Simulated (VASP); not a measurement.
# Sc3PbC (Pm-3m) in VASP: a series of runs

The runs below take Sc3PbC through single point, relaxation of cell and atoms, with PBEsol.

Everything below comes from runs of VASP 6.6.1. Logs are shortened: lines on timing, memory, paths and dates and some standing lists are left out, and cuts for length are marked.

## (1) The cell of the first run

Symmetry: Pm-3m, No. 221, cubic system. Conventional cell: a = 4.507 Å, b = 4.507 Å, c = 4.507 Å, α = 90.00°, β = 90.00°, γ = 90.00°. Sc (site symmetry 4/mmm) has 2 C at 2.25 Å within 3.0 Å. Pb (site symmetry m-3m) has 12 Sc at 3.19 Å and 8 C at 3.90 Å within 4.2 Å. Within 3.0 Å of C (site symmetry m-3m) lie 6 Sc at 2.25 Å.

## (2) Single point, PBEsol

INCAR reads:

```
  ALGO = Normal
  EDIFF = 1E-6
  ENCUT = 520
  GGA = PS
  ISIF = 2
  ISMEAR = -1
  LASPH = True
  LCHARG = True
  LELF = True
  LREAL = False
  LVHAR = True
  LWAVE = False
  NBANDS = 34
  NELM = 100
  PREC = Accurate
  SIGMA = 0.05
```

KPOINTS reads:

```
k-points
0
Gamma
  6 6 6
```

POSCAR reads:

```
Sc3PbC
1.0
    4.5066588226      0.0000000000      0.0000000000
    0.0000000000      4.5066588226      0.0000000000
    0.0000000000      0.0000000000      4.5066588226
Sc Pb C
3 1 1
Direct
    0.0000000000      0.5000000000      0.5000000000
    0.5000000000      0.5000000000      0.0000000000
    0.5000000000      0.0000000000      0.5000000000
    0.0000000000      0.0000000000      0.0000000000
    0.5000000000      0.5000000000      0.5000000000
```

Potentials or basis: VASP PAW PBE potentials, release 64 (Sc_sv, Pb_d, C).

Run with:

```bash
$ cat potpaw_PBE.64/Sc_sv/POTCAR potpaw_PBE.64/Pb_d/POTCAR potpaw_PBE.64/C/POTCAR > POTCAR
$ mpirun -np 1 vasp_std > vasp.out
```

OUTCAR:

```text
EDIFF = 1E-6
   ENCUT = 520
   GGA = PS
   ISIF = 2
   ISMEAR = -1
   LASPH = True
   LREAL = False
   NELM = 100
   PREC = Accurate

 ion  position               nearest neighbor table
   1  0.000  0.500  0.500-   5 2.25   5 2.25   4 3.19   2 3.19   2 3.19   4 3.19   3 3.19   4 3.19
                             4 3.19   2 3.19   3 3.19   3 3.19   2 3.19   3 3.19
   2  0.500  0.500  0.000-   5 2.25   5 2.25   4 3.19   1 3.19   1 3.19   3 3.19   3 3.19   3 3.19
                             4 3.19   3 3.19   1 3.19   4 3.19   1 3.19   4 3.19
   3  0.500  0.000  0.500-   5 2.25   5 2.25   4 3.19   1 3.19   2 3.19   4 3.19   1 3.19   2 3.19
                             2 3.19   2 3.19   1 3.19   4 3.19   4 3.19   1 3.19
   4  0.000  0.000  0.000-   1 3.19   2 3.19   3 3.19   1 3.19   3 3.19   1 3.19   2 3.19   1 3.19
                             2 3.19   3 3.19   3 3.19   2 3.19
   5  0.500  0.500  0.500-   1 2.25   2 2.25   3 2.25   2 2.25   3 2.25   1 2.25

  LATTYP: Found a simple cubic cell.
 ALAT       =     4.5066588226

  Lattice vectors:

 A1 = (   4.5066588226,   0.0000000000,   0.0000000000)
 A2 = (   0.0000000000,   4.5066588226,   0.0000000000)
 A3 = (   0.0000000000,   0.0000000000,   4.5066588226)

Analysis of symmetry for initial positions (statically):
=====================================================================
 Subroutine PRICEL returns:
 Original cell was already a primitive cell.

 Routine SETGRP: Setting up the symmetry group for a
 simple cubic supercell.

 Subroutine GETGRP returns: Found 48 space group operations
 (whereof 48 operations were pure point group operations)
 out of a pool of 48 trial point group operations.

The static configuration has the point symmetry O_h .

Analysis of symmetry for dynamics (positions and initial velocities):
=====================================================================
 Subroutine PRICEL returns:
 Original cell was already a primitive cell.

 Routine SETGRP: Setting up the symmetry group for a
 simple cubic supercell.

 Subroutine GETGRP returns: Found 48 space group operations
 (whereof 48 operations were pure point group operations)
 out of a pool of 48 trial point group operations.

The dynamic configuration has the point symmetry O_h .

 Subroutine INISYM returns: Found 48 space group operations
 (whereof 48 operations are pure point group operations),
 and found     1 'primitive' translations

[... 96 lines left out ...]
   LREAL  =      F    real-space projection
   EDIFFG = 0.1E-04   stopping-criterion for IOM
   NSW    =      0    number of steps for IOM
   IBRION =     -1    ionic relax: 0-MD 1-quasi-New 2-CG
   NFREE  =      0    steps in history (QN), initial steepest desc. (CG)
   ISIF   =      2    stress and relaxation
   ISYM   =      2    0-nonsym 1-usesym 2-fastsym
   POTIM  = 0.5000    time-step for ionic-motion
   TEBEG  =    0.0;   TEEND  =   0.0 temperature during run
   PSTRESS=    0.0 pullay stress
   NELECT =      51.0000    total number of electrons
   NUPDOWN=      -1.0000    fix difference up-down
   EMIN   =  10.00;   EMAX   =-10.00  energy-range for DOS
   EFERMI =   0.00;   METHOD = LEGACY
   ISMEAR =    -1;   SIGMA  =   0.05  broadening in eV -4-tet -1-fermi 0-gaus
   EFERMI_NEDOS =   21; number of points for ismear=-14 and -15
   IALGO  =     38    algorithm
   IMIX   =      4    mixing-type and parameters
     AMIX     =   0.40;   BMIX     =  1.00
     AMIX_MAG =   1.60;   BMIX_MAG =  1.00
  volume/ion in A,a.u.               =      18.31       123.54
  Fermi-wavevector in a.u.,A,eV,Ry     =   1.347132  2.545711 24.691378  1.814765
  Thomas-Fermi vector in A             =   2.474908
   LORBIT       =      0    0 simple, 1 ext, 2 COOP (PROOUT), +10 PAW based schemes
   GGA     = PS    functional components
   LHFCALC =     F    Hartree Fock is set to
   AEXX    =    0.0000 exact exchange contribution
   IVDW    =     0    specifies the selected vdW correction
   LEPSILON=     F    determine dielectric tensor
   LRPA    =     F    only Hartree local field effects (RPA)
 non-spin polarized calculation
  energy-cutoff  :      520.00
  volume of cell :       91.53
 maximum number of plane-waves:      2517
 NGX is ok and might be reduce to    36
   NGX = 17   NGY = 17   NGZ = 17

 number of electron      51.0000016 magnetization

 Free energy of the ion-electron system (eV)
  ---------------------------------------------------
  ext. energy  EPLUGINS =         0.00000000
  ---------------------------------------------------
  free energy    TOTEN  =       -37.18778674 eV

  energy without entropy =      -37.16422456  energy(sigma->0) =      -37.17600565

 E-fermi :   6.5121     XC(G=0): -11.0978

 val. band max:        6.4727877888   @ k =   0.3333   0.1667   0.0000
 cond. band min:       6.5838729059   @ k =   0.5000   0.1667   0.0000
 fundamental gap:      0.1110851170
 Fermi energy:         6.5120704141

 k-point     1 :       0.0000    0.0000    0.0000
  band No.  band energies     occupation
      1     -42.7595      2.00000
      2     -42.6705      2.00000
      3     -42.6705      2.00000
      4     -21.6787      2.00000
      5     -21.6787      2.00000
      6     -21.6787      2.00000
[... 729 lines left out ...]
     33       9.1114      0.00000
     34       9.1114      0.00000

------------------------ aborting loop because EDIFF is reached ----------------------------------------

  FORCE on cell =-STRESS in cart. coord.  units (eV):
  Direction    XX          YY          ZZ          XY          YZ          ZX
  --------------------------------------------------------------------------------------
  -------------------------------------------------------------------------------------
  Total        0.1338683      0.1338683      0.1338683      0.0000000     -0.0000000     -0.0000000
  in kB        2.3432807      2.3432807      2.3432807      0.0000000     -0.0000000     -0.0000000
  external PRESSURE =       2.3432807 kB  Pullay stress =       0.0000000 kB

 VOLUME and BASIS-vectors are now :
 -----------------------------------------------------------------------------
  energy-cutoff  :      520.00
  volume of cell :       91.53
      direct lattice vectors                 reciprocal lattice vectors
     4.506658823  0.000000000  0.000000000     0.221893877  0.000000000  0.000000000
     0.000000000  4.506658823  0.000000000     0.000000000  0.221893877  0.000000000
     0.000000000  0.000000000  4.506658823     0.000000000  0.000000000  0.221893877

 POSITION                                       TOTAL-FORCE (eV/Angst)
 -----------------------------------------------------------------------------------
      0.00000      2.25333      2.25333         0.000000      0.000000      0.000000
      2.25333      2.25333      0.00000         0.000000      0.000000      0.000000
      2.25333      0.00000      2.25333         0.000000      0.000000      0.000000
      0.00000      0.00000      0.00000         0.000000      0.000000      0.000000
      2.25333      2.25333      2.25333         0.000000      0.000000      0.000000
 -----------------------------------------------------------------------------------
    total drift:                                0.000000      0.000000      0.000000

  FREE ENERGIE OF THE ION-ELECTRON SYSTEM (eV)
  ---------------------------------------------------
  free  energy   TOTEN  =       -37.1877867355 eV

  energy  without entropy=      -37.1642245629  energy(sigma->0) =      -37.17600565
```

stdout:

```text
POSCAR found type information on POSCAR ScPbC
 POSCAR found :  3 types and       5 ions
 scaLAPACK will be used
 -----------------------------------------------------------------------------
|                                                                             |
|                                                                             |
|     You enforced a specific xc type in the INCAR file but a different       |
|     I HOPE YOU KNOW WHAT YOU ARE DOING!                                     |
|                                                                             |
 -----------------------------------------------------------------------------

 LDA part: xc-table for (Slater+PW92), standard interpolation
 POSCAR, INCAR and KPOINTS ok, starting setup
 FFT: planning ... GRIDC
 FFT: planning ... GRID_SOFT
 FFT: planning ... GRID
 WAVECAR not read
 entering main loop
```

It took 46 s on 1 thread of AMD EPYC 9R45 (Zen 5), shared host; peak memory 0.21 GiB.

What came out:

```
Free energy : -37.1878 eV
Pressure    : 0.2 GPa
```

Caveat: the PAW data sets were made with another functional, which shifts forces and pressure a little; spin-orbit coupling is left out, which moves the levels of the heavy elements.

## (3) Relaxation of cell and atoms, PBEsol

This run uses another cell than the first one, of 18.89 Å³/atom, 1.032 times its volume.

INCAR reads:

```
SYSTEM = Sc3PbC
ALGO = Normal ; EDIFF = 1E-6
EDIFFG = -0.03 ; ENCUT = 600
GGA = PS ; IBRION = 2
ISIF = 3 ; ISMEAR = -1
LASPH = .TRUE. ; LCHARG = .FALSE.
LREAL = .FALSE. ; LWAVE = .FALSE.
NELM = 100 ; NSW = 50
PREC = Accurate ; SIGMA = 0.05
```

KPOINTS reads:

```
k-points
0
G
  6 6 6
  0 0 0
```

Edit POSCAR of step 2 so:

```diff
@@ -2,5 +2,5 @@
 1.0
-    4.5066588226      0.0000000000      0.0000000000
-    0.0000000000      4.5066588226      0.0000000000
-    0.0000000000      0.0000000000      4.5066588226
+    4.5540700000      0.0000000000      0.0000000000
+    0.0000000000      4.5540700000      0.0000000000
+    0.0000000000      0.0000000000      4.5540700000
 Sc Pb C
```

Potentials or basis: VASP PAW PBE potentials, release 64 (Sc_sv, Pb_d, C).

Run with:

```bash
$ cat potpaw_PBE.64/Sc_sv/POTCAR potpaw_PBE.64/Pb_d/POTCAR potpaw_PBE.64/C/POTCAR > POTCAR
$ mpirun -np 1 vasp_std > vasp.out
```

It took 94 s on 1 thread of AMD EPYC 9R45 (Zen 5), shared host; peak memory 0.23 GiB.

Results (log left out):

| Item | Value |
| --- | --- |
| Free energy | -37.1910 eV |
| Relaxed volume | 18.36 Å³/atom |
| Relaxed cell | a = 4.511 Å, b = 4.511 Å, c = 4.511 Å, α = 90.00°, β = 90.00°, γ = 90.00° |
| Space group after relaxing (to 0.05 Å) | Pm-3m (No. 221) |
| Energy gained by relaxing | 4.8 meV/atom |
| Ionic steps | 3 |
| Pressure after relaxing | 0.0 GPa |

The path:
```tsv
step	energy change (eV)	largest force (eV/Å)	pressure (GPa)	volume (Å³)
1	0.0000	0.0000	-2.83	94.45
2	-0.0122	0.0000	2.17	89.97
3	-0.0242	0.0000	-0.01	91.78
```

Final structure:
```
Sc Pb C
1.0
     4.51071    0.00000    0.00000
     0.00000    4.51071    0.00000
     0.00000    0.00000    4.51071
Sc Pb C
3 1 1
Direct
  0.00000 0.50000 0.50000
  0.50000 0.50000 0.00000
  0.50000 0.00000 0.50000
  0.00000 0.00000 0.00000
  0.50000 0.50000 0.50000
```

Levels at points of the mesh, in eV from the Fermi level:
```csv
k point,band 23,band 24,band 25,band 26,band 27,band 28
"(0.00, 0.00, 0.00)",-1.04,-1.04,-0.54,-0.54,-0.54,1.07
"(0.50, 0.00, 0.00)",-1.93,-1.70,-1.70,-0.21,0.10,1.06
"(0.50, 0.50, 0.00)",-2.24,-2.24,-1.83,0.89,0.89,1.02
"(0.50, 0.50, 0.50)",-2.39,-2.39,-2.39,0.88,0.88,0.88
```

Caveat: the PAW data sets were made with another functional, which shifts forces and pressure a little; spin-orbit coupling is left out, which moves the levels of the heavy elements.
